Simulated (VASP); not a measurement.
# BaHCl (P4/nmm) in VASP: further runs, part 3 of 3

VASP 6.6.1. Earlier steps stand in the parts before.

**7. Single point, r2SCAN (volume scaled by 1.03, then relaxed in part)**

The input, POSCAR:

```
BaHCl
1.0
    4.4411165147      0.0000000000      0.0000000000
    0.0000000000      4.4411165147      0.0000000000
    0.0000000000      0.0000000000      7.3148909089
Ba H Cl
2 2 2
Direct
    0.0000000000      0.5000000000      0.2071869423
    0.5000000000      0.0000000000      0.7928130577
    0.0000000000      0.0000000000      0.0000000000
    0.5000000000      0.5000000000      0.0000000000
    0.0000000000      0.5000000000      0.6535711472
    0.5000000000      0.0000000000      0.3464288528
```

The input, INCAR.step1:

```
SYSTEM = BaHCl
PREC     = Accurate       ! precision mode
ENCUT    = 520            ! plane-wave cutoff, eV
ISMEAR   = 0              ! smearing method
SIGMA    = 0.02           ! smearing width, eV
LREAL    = .False.        ! projectors in reciprocal space
LASPH    = .True.         ! aspherical terms in the spheres
NELM     = 100            ! most SCF steps
NBANDS   = 27             ! bands
GGA      = PE             ! functional
ALGO     = Normal         ! electronic algorithm
EDIFF    = 1E-4           ! SCF threshold, eV
LWAVE    = .True.         ! write WAVECAR
LCHARG   = .False.        ! write CHGCAR
```

The input, INCAR.step2:

```
SYSTEM = BaHCl
PREC     = Accurate       ! precision mode
ENCUT    = 520            ! plane-wave cutoff, eV
EDIFF    = 1E-6           ! SCF threshold, eV
ISMEAR   = 0              ! smearing method
SIGMA    = 0.02           ! smearing width, eV
LREAL    = .False.        ! projectors in reciprocal space
LASPH    = .True.         ! aspherical terms in the spheres
NELM     = 100            ! most SCF steps
ALGO     = Normal         ! electronic algorithm
ISIF     = 2              ! what is computed and relaxed
LWAVE    = .False.        ! write WAVECAR
LCHARG   = .False.        ! write CHGCAR
METAGGA  = R2SCAN         ! meta-GGA
LMIXTAU  = .True.       
NBANDS   = 27             ! bands
ISTART   = 1
```

The input, KPOINTS:

```
Automatic mesh
0
Gamma
  6 6 4
  0 0 0
```

Potentials or basis: VASP PAW PBE potentials, release 64 (Ba_sv, H, Cl).

Run with:

```sh
$ cat potpaw_PBE.64/Ba_sv/POTCAR potpaw_PBE.64/H/POTCAR potpaw_PBE.64/Cl/POTCAR > POTCAR
$ cp INCAR.step1 INCAR
$ mpirun -np 1 vasp_std > vasp.out
$ cp INCAR.step2 INCAR
$ mpirun -np 1 vasp_std > vasp.out
```

OUTCAR:

```text
SYSTEM = BaHCl
   PREC = Accurate
   ENCUT = 520
   EDIFF = 1E-6
   ISMEAR = 0
   LREAL = .False.
   LASPH = .True.
   NELM = 100
   ISIF = 2
   METAGGA = R2SCAN
   ISTART = 1

 ion  position               nearest neighbor table
   1  0.000  0.500  0.207-   3 2.69   4 2.69   3 2.69   4 2.69   5 3.27   6 3.30   6 3.30   6 3.30
                             6 3.30   2 4.36   2 4.36   2 4.36   2 4.36
   2  0.500  0.000  0.793-   3 2.69   4 2.69   4 2.69   3 2.69   6 3.27   5 3.30   5 3.30   5 3.30
                             5 3.30   1 4.36   1 4.36   1 4.36   1 4.36
   3  0.000  0.000  0.000-   1 2.69   2 2.69   1 2.69   2 2.69
   4  0.500  0.500  0.000-   1 2.69   2 2.69   2 2.69   1 2.69
   5  0.000  0.500  0.654-   1 3.27   2 3.30   2 3.30   2 3.30   2 3.30
   6  0.500  0.000  0.346-   2 3.27   1 3.30   1 3.30   1 3.30   1 3.30

  LATTYP: Found a simple tetragonal cell.
 ALAT       =     4.4411165147
 C/A-ratio  =     1.6470837648

  Lattice vectors:

 A1 = (   4.4411165147,   0.0000000000,   0.0000000000)
 A2 = (   0.0000000000,   4.4411165147,   0.0000000000)
 A3 = (   0.0000000000,   0.0000000000,   7.3148909089)

[... 181 lines left out ...]
  free energy    TOTEN  =       -82.81497784 eV

  energy without entropy =      -82.81497784  energy(sigma->0) =      -82.81497784

 E-fermi :   0.4221     XC(G=0):  -8.9233

 val. band max:        0.3163129630   @ k =   0.0000   0.0000   0.5000
 cond. band min:       4.2200425726   @ k =   0.0000   0.0000   0.5000
 fundamental gap:      3.9037296097
 Fermi energy:         0.4221086686

 k-point     1 :       0.0000    0.0000    0.0000
  band No.  band energies     occupation
      1     -26.2473      2.00000
      2     -26.2003      2.00000
      3     -14.3499      2.00000
      4     -14.0550      2.00000
      5     -11.1434      2.00000
      6     -10.9756      2.00000
[... 709 lines left out ...]
     26       7.7026      0.00000
     27       8.2465      0.00000

 [... further k-points ...]
[... 5 lines left out ...]
  --------------------------------------------------------------------------------------
  -------------------------------------------------------------------------------------
  Total       -0.5578957     -0.5578957     -0.5138958      0.0000000      0.0000000      0.0000000
  in kB       -6.1954289     -6.1954289     -5.7068110      0.0000000      0.0000000      0.0000000
  external PRESSURE =      -6.0325563 kB  Pullay stress =       0.0000000 kB

 VOLUME and BASIS-vectors are now :
 -----------------------------------------------------------------------------
  energy-cutoff  :      520.00
  volume of cell :      144.28
      direct lattice vectors                 reciprocal lattice vectors
     4.441116515  0.000000000  0.000000000     0.225168603  0.000000000  0.000000000
     0.000000000  4.441116515  0.000000000     0.000000000  0.225168603  0.000000000
     0.000000000  0.000000000  7.314890909     0.000000000  0.000000000  0.136707439

 POSITION                                       TOTAL-FORCE (eV/Angst)
 -----------------------------------------------------------------------------------
      0.00000      2.22056      1.51555        -0.000000     -0.000000      0.027025
      2.22056      0.00000      5.79934        -0.000000      0.000000     -0.027025
      0.00000      0.00000      0.00000        -0.000000      0.000000      0.000000
      2.22056      2.22056      0.00000         0.000000     -0.000000      0.000000
      0.00000      2.22056      4.78080        -0.000000      0.000000     -0.008844
      2.22056      0.00000      2.53409         0.000000     -0.000000      0.008844
 -----------------------------------------------------------------------------------
    total drift:                                0.000000      0.000000     -0.000000

  FREE ENERGIE OF THE ION-ELECTRON SYSTEM (eV)
  ---------------------------------------------------
  free  energy   TOTEN  =       -82.8149778419 eV

  energy  without entropy=      -82.8149778419  energy(sigma->0) =      -82.81497784
```

OUTCAR.step1:

```text
SYSTEM = BaHCl
   PREC = Accurate
   ENCUT = 520
   ISMEAR = 0
   LREAL = .False.
   LASPH = .True.
[... 962 lines left out ...]
      2.22056      2.22056      0.00000         0.000000     -0.000000      0.000000
      0.00000      2.22056      4.78080         0.000000      0.000000      0.005204
      2.22056      0.00000      2.53409         0.000000      0.000000     -0.005204
 -----------------------------------------------------------------------------------
    total drift:                                0.000000      0.000000     -0.000000

  FREE ENERGIE OF THE ION-ELECTRON SYSTEM (eV)
  ---------------------------------------------------
  free  energy   TOTEN  =       -23.7100548998 eV

  energy  without entropy=      -23.7100548998  energy(sigma->0) =      -23.71005490
```

OSZICAR.step1:

```text
N       E                     dE             d eps       ncg     rms          rms(c)
DAV:   1     0.233096627512E+03    0.23310E+03   -0.15446E+04  1620   0.114E+03
DAV:   2    -0.879070782714E+01   -0.24189E+03   -0.23447E+03  2295   0.224E+02
DAV:   3    -0.245880459590E+02   -0.15797E+02   -0.15733E+02  2041   0.621E+01
DAV:   4    -0.249517652931E+02   -0.36372E+00   -0.36336E+00  2610   0.864E+00
DAV:   5    -0.249548118165E+02   -0.30465E-02   -0.30461E-02  2154   0.794E-01    0.708E+00
DAV:   6    -0.239091487413E+02    0.10457E+01   -0.11990E+00  1824   0.480E+00    0.428E+00
DAV:   7    -0.236766905176E+02    0.23246E+00   -0.14852E+00  1758   0.468E+00    0.130E+00
DAV:   8    -0.237014911418E+02   -0.24801E-01   -0.12937E-01  1943   0.144E+00    0.437E-01
DAV:   9    -0.237079047832E+02   -0.64136E-02   -0.10599E-02  2129   0.563E-01    0.172E-01
DAV:  10    -0.237098620144E+02   -0.19572E-02   -0.23477E-03  2149   0.274E-01    0.599E-02
DAV:  11    -0.237100353031E+02   -0.17329E-03   -0.47808E-04  1852   0.117E-01    0.363E-02
DAV:  12    -0.237100548998E+02   -0.19597E-04   -0.67813E-05  1512   0.450E-02
   1 F= -.23710055E+02 E0= -.23710055E+02  d E =-.200596E-14
```

Wall time 6.2 min (1 thread of Intel Xeon Platinum 8175M at 2.50GHz (Skylake/Cascade Lake), shared host); peak memory 0.34 GiB.

What came out:

| Quantity | Value |
| --- | --- |
| Free energy | -82.8150 eV |
| Pressure | -0.6 GPa |
| Largest force | 0.027 eV/Å |
| Band gap on the k mesh | 3.90 eV, direct |

Forces in eV/Å, atoms in the order of the input:
```
Ba   0.000  0.000  0.027
Ba   0.000  0.000 -0.027
H    0.000  0.000  0.000
H    0.000  0.000  0.000
Cl   0.000  0.000 -0.009
Cl   0.000  0.000  0.009
```

Caveat: the PAW data sets were made with another functional, which shifts forces and pressure a little; spin-orbit coupling is left out, which moves the levels of the heavy elements. A k mesh can miss the band edges.

**8. Overview**

```tsv
cell	k mesh	gap on the mesh (eV)	pressure (GPa)	largest force (eV/Å)
a = 4.329, b = 4.329, c = 7.027 Å, 6 atoms	6 × 6 × 4	3.59	3.1	0.02
a = 4.359, b = 4.359, c = 7.151 Å, 6 atoms	6 × 6 × 4	3.71	1.7	0.02
a = 4.403, b = 4.403, c = 7.224 Å, 6 atoms	6 × 6 × 4	3.81	0.4	0.02
a = 4.403, b = 4.403, c = 7.224 Å, 6 atoms	6 × 6 × 4, shifted	4.17	0.4	0.02
a = 4.441, b = 4.441, c = 7.315 Å, 6 atoms	6 × 6 × 4	3.90	-0.6	0.03
```

Alike in all rows: task single point; level r2SCAN; potentials or basis VASP PAW PBE potentials, release 64 (Ba_sv, H, Cl); no spin polarisation; cutoff (eV) 520; smearing gaussian 0.02 eV.

Caveats: the PAW data sets were made with another functional, which shifts forces and pressure a little; spin-orbit coupling is left out, which moves the levels of the heavy elements.

Absolute energies hang on the potentials; compare differences alone.
